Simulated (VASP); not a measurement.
# The (0 1 0) face of SnS in VASP

Aim: model the (0 1 0) face of SnS by a slab and find how far its highest filled level lies below the vacuum. The start is a cell from a database of measured crystal structures.

Program: VASP 6.6.1. Level of theory: PBEsol; plane waves and PAW (Sn_d, S), in the first sound run; inputs show where later runs differ. Results are calculated unless marked as measured.

The database entry behind the starting cell lists a temperature of 905 K, so it need not match the best structure at ambient conditions.

## 1. Set-up

The structure is orthorhombic, space group Cmcm (No. 63). The conventional cell has a = 4.148 Å, b = 11.480 Å, c = 4.177 Å, α = 90.00°, β = 90.00°, γ = 90.00°. Nearest to Sn lie 5 S at 2.63 to 2.96 Å. Nearest to S lie 5 Sn at 2.63 to 2.96 Å. Farther neighbours and most contacts between anions are not listed.

## 2. The bulk reference

The surface energy counts from the bulk crystal, run with the slab's cutoff and functional on a dense mesh.

INCAR reads:

```
SYSTEM = SnS
PREC = Normal
ENCUT = 300
EDIFF = 1E-05
NELM = 120
ISMEAR = 0
SIGMA = 0.05
LREAL = .FALSE.
ALGO = Fast
GGA = PS
NBANDS = 26
LORBIT = 11
LWAVE = .FALSE.
LCHARG = .FALSE.
KPAR = 2
```

POSCAR reads:

```
SnS
1.0
    2.0740000000     -5.7400000000      0.0000000000
    2.0740000000      5.7400000000      0.0000000000
    0.0000000000      0.0000000000      4.1770000000
Sn S
2 2
Direct
    0.1200000000      0.8800000000      0.7500000000
    0.8800000000      0.1200000000      0.2500000000
    0.3490000000      0.6510000000      0.7500000000
    0.6510000000      0.3490000000      0.2500000000
```

KPOINTS reads:

```
Automatic mesh
0
Gamma
11 11 10
0 0 0
```

The projector-augmented-wave data sets are Sn_d and S (PBE family, release 64).

Launch:

```bash
$ mpirun -np 2 vasp_std
```

Output:

```text
[banner, memory and clock lines left out]
running    2 mpi-ranks, on    1 nodes
 distrk:  each k-point on    1 cores,    2 groups
 distr:  one band on    1 cores,    1 groups

 POSCAR found type information on POSCAR SnS
 POSCAR found :  2 types and       4 ions
|                                                                             |
|               ----> ADVICE to this user running VASP <----                  |
|                                                                             |
|     You enforced a specific xc type in the INCAR file but a different       |
|     [... a line on the potential file left out ...]
|     I HOPE YOU KNOW WHAT YOU ARE DOING!                                     |
|                                                                             |

 LDA part: xc-table for (Slater+PW92), standard interpolation
 POSCAR, INCAR and KPOINTS ok, starting setup
 FFT: planning ... GRIDC
 FFT: planning ... GRID_SOFT
 FFT: planning ... GRID
 WAVECAR not read
 entering main loop
       N       E                     dE             d eps       ncg     rms          rms(c)
DAV:   1     0.294580922452E+03    0.29458E+03   -0.14880E+04 11352   0.145E+03
DAV:   2     0.172996617570E+02   -0.27728E+03   -0.27183E+03 12040   0.377E+02
DAV:   3    -0.183182963192E+02   -0.35618E+02   -0.34871E+02 13904   0.137E+02
DAV:   4    -0.196411908502E+02   -0.13229E+01   -0.13184E+01 13012   0.284E+01
DAV:   5    -0.196783366652E+02   -0.37146E-01   -0.37126E-01 15440   0.468E+00    0.684E+00
RMM:   6    -0.190369240806E+02    0.64141E+00   -0.10660E+00 13844   0.522E+00    0.444E+00
RMM:   7    -0.190318758803E+02    0.50482E-02   -0.32764E-01 13812   0.227E+00    0.224E+00
RMM:   8    -0.190267985260E+02    0.50774E-02   -0.51107E-02 14164   0.191E+00    0.294E-01
RMM:   9    -0.190258007724E+02    0.99775E-03   -0.20498E-02 16229   0.869E-01    0.176E-01
RMM:  10    -0.190261323443E+02   -0.33157E-03   -0.40896E-03 18484   0.408E-01    0.180E-01
RMM:  11    -0.190261320020E+02    0.34231E-06   -0.29320E-04 15474   0.104E-01    0.981E-02
RMM:  12    -0.190261027439E+02    0.29258E-04   -0.26825E-04 14203   0.106E-01    0.200E-02
RMM:  13    -0.190261068047E+02   -0.40608E-05   -0.41114E-05 13076   0.499E-02
   1 F= -.19026107E+02 E0= -.19026107E+02  d E =-.637683E-15
```

It took 50 s on 2 MPI ranks of AMD EPYC 9R14 (Zen 4), shared host; peak memory 0.53 GiB; 98 s of CPU time.

The logs omit lines about the potential files and the build; timing stands in the text.

From OUTCAR (step 2):

```text
ion  position               nearest neighbor table
   1  0.120  0.880  0.750-   3 2.63   4 2.96   4 2.96   4 2.96   4 2.96   2 3.46   2 3.46
   2  0.880  0.120  0.250-   4 2.63   3 2.96   3 2.96   3 2.96   3 2.96   1 3.46   1 3.46
   3  0.349  0.651  0.750-   1 2.63   2 2.96   2 2.96   2 2.96   2 2.96
   4  0.651  0.349  0.250-   2 2.63   1 2.96   1 2.96   1 2.96   1 2.96

  LATTYP: Found a base centered orthorhombic cell.
 ALAT       =     4.1480000000
 B/A-ratio  =     2.7675988428
 C/A-ratio  =     1.0069913211

 Subroutine GETGRP returns: Found  8 space group operations
 (whereof  4 operations were pure point group operations)

The static configuration has the point symmetry C_2h.
 The point group associated with its full space group is D_2h.

 Found    216 irreducible k-points:

   k-points           NKPTS =    216   k-points in BZ     NKDIM =    216   number of bands    NBANDS=     26

   dimension x,y,z NGX =    28 NGY =   28 NGZ =   18
   dimension x,y,z NGXF=    56 NGYF=   56 NGZF=   36

   ENCUT  =  300.0 eV  22.05 Ry    4.70 a.u.   8.62  8.62  5.90*2*pi/ulx,y,z

   NELECT =      40.0000    total number of electrons

 k-points in reciprocal lattice and weights: Automatic mesh
   0.00000000  0.00000000  0.00000000       0.001
   0.09090909 -0.00000000  0.00000000       0.003
   0.18181818  0.00000000  0.00000000       0.003
   0.27272727 -0.00000000  0.00000000       0.003
   0.36363636 -0.00000000  0.00000000       0.003
   0.45454545  0.00000000  0.00000000       0.003
   0.09090909  0.09090909  0.00000000       0.002
   0.18181818  0.09090909  0.00000000       0.003
   0.27272727  0.09090909  0.00000000       0.003
[...]
0.45454545  0.45454545  0.50000000       0.002
  -0.45454545  0.45454545  0.50000000       0.002

 average (electrostatic) potential at core
       1-100.8715       2-100.8715       3 -85.4676       4 -85.4676

 E-fermi :   5.9272

 k-point     1 :       0.0000    0.0000    0.0000
  band No.  band energies     occupation
    ...
     16       2.2308      2.00000
     17       2.6679      2.00000
     18       3.5165      2.00000
     19       4.0014      2.00000
     20       5.1617      2.00000
     21       9.4530      0.00000
     22       9.5657      0.00000
     23       9.7294      0.00000
     24      10.0656      0.00000
     25      10.7950      0.00000
    ...

 k-point     2 :       0.0909   -0.0000    0.0000
  band No.  band energies     occupation
    ...
     16       2.2996      2.00000
     17       2.7711      2.00000
     18       3.8005      2.00000
     19       4.0275      2.00000
     20       5.1505      2.00000
     21       8.7527      0.00000
     22       9.6190      0.00000
     23       9.8030      0.00000
     24      10.2926      0.00000
     25      10.5018      0.00000
    ...

 k-point     3 :       0.1818    0.0000    0.0000
  band No.  band energies     occupation
    ...
     16       2.5016      2.00000
     17       3.0428      2.00000
     18       4.0949      2.00000
     19       4.3719      2.00000
     20       5.1145      2.00000
     21       7.8797      0.00000
     22       9.0849      0.00000
     23       9.6754      0.00000
     24       9.9479      0.00000
     25      10.2640      0.00000
    ...

  Total       -3.2006812     -2.3261350     -3.2197485      0.0000000      0.0000000      0.0000000
  in kB      -51.5629652    -37.4740286    -51.8701400      0.0000000      0.0000000      0.0000000
  external PRESSURE =     -46.9690446 kB  Pullay stress =       0.0000000 kB

  energy-cutoff  :      300.00
  volume of cell :       99.45
      direct lattice vectors                 reciprocal lattice vectors
     2.074000000 -5.740000000  0.000000000     0.241080039 -0.087108014  0.000000000
     2.074000000  5.740000000  0.000000000     0.241080039  0.087108014  0.000000000
     0.000000000  0.000000000  4.177000000     0.000000000  0.000000000  0.239406272

 POSITION                                       TOTAL-FORCE (eV/Angst)
 -----------------------------------------------------------------------------------
      2.07400      4.36240      3.13275         0.000000     -0.485993      0.000000
      2.07400     -4.36240      1.04425         0.000000      0.485993     -0.000000
      2.07400      1.73348      3.13275         0.000000      0.082610      0.000000
      2.07400     -1.73348      1.04425         0.000000     -0.082610      0.000000
 -----------------------------------------------------------------------------------
    total drift:                                0.000000      0.000000      0.000000

  FREE ENERGIE OF THE ION-ELECTRON SYSTEM (eV)
  ---------------------------------------------------
  free  energy   TOTEN  =       -19.0261068047 eV

  energy  without entropy=      -19.0261068047  energy(sigma->0) =      -19.02610680

 total charge
# of ion       s       p       d       tot
------------------------------------------
    1        1.354   0.675   9.992  12.020
    2        1.354   0.675   9.992  12.020
    3        1.349   2.297   0.000   3.646
    4        1.349   2.297   0.000   3.646
--------------------------------------------------
tot          5.405   5.943  19.984  31.331

[... 3 further parts left out ...]
```

The gap is read on the k-mesh alone, so it is an upper bound where the band edges lie off the mesh. The PAW data sets were made with PBE, which is usual practice but a small mismatch for other functionals.

This step gave:

* electronic cycles: 13
* electrons: 40
* free energy (TOTEN): -19.03 eV
* Fermi energy: 5.927 eV
* labelled metallic, from the levels on this mesh: no
* gap on the k-mesh: 0.6746 eV
* least direct gap on the k-mesh: 0.6809 eV

Force by atom:

| atom | x (eV/Å) | y (eV/Å) | z (eV/Å) | size |
| --- | --- | --- | --- | --- |
| Sn1 | 0.000 | -0.486 | 0.000 | 0.486 |
| Sn2 | 0.000 | 0.486 | 0.000 | 0.486 |
| S3 | 0.000 | 0.083 | 0.000 | 0.083 |
| S4 | 0.000 | -0.083 | 0.000 | 0.083 |

The bulk cell was not relaxed and keeps forces of up to 0.49 eV/Å. A relaxed slab gains this strain too, so surface energies counted from it come out too low.

Energy at zero smearing: -19.02611 eV.

[end of part 1 of 5]

[Lines on the potential files, build, host, timing and source positions are cut from VASP's logs without a mark.]

[Logs are printed without paths, hosts, clocks, repeated set-up lines and the standing remarks that a program may print on its own settings, such as how far it seeks lower states.]

[Hosts, paths, dates, database ids (printed as entryN), source tags and the programs' standing remarks are cut or masked in the printed files.]

[In band tables of VASP the shares of atoms and orbitals are scaled to a sum of 1 inside the atoms' spheres.]

[Runs that stopped without an error message from VASP are left out.]
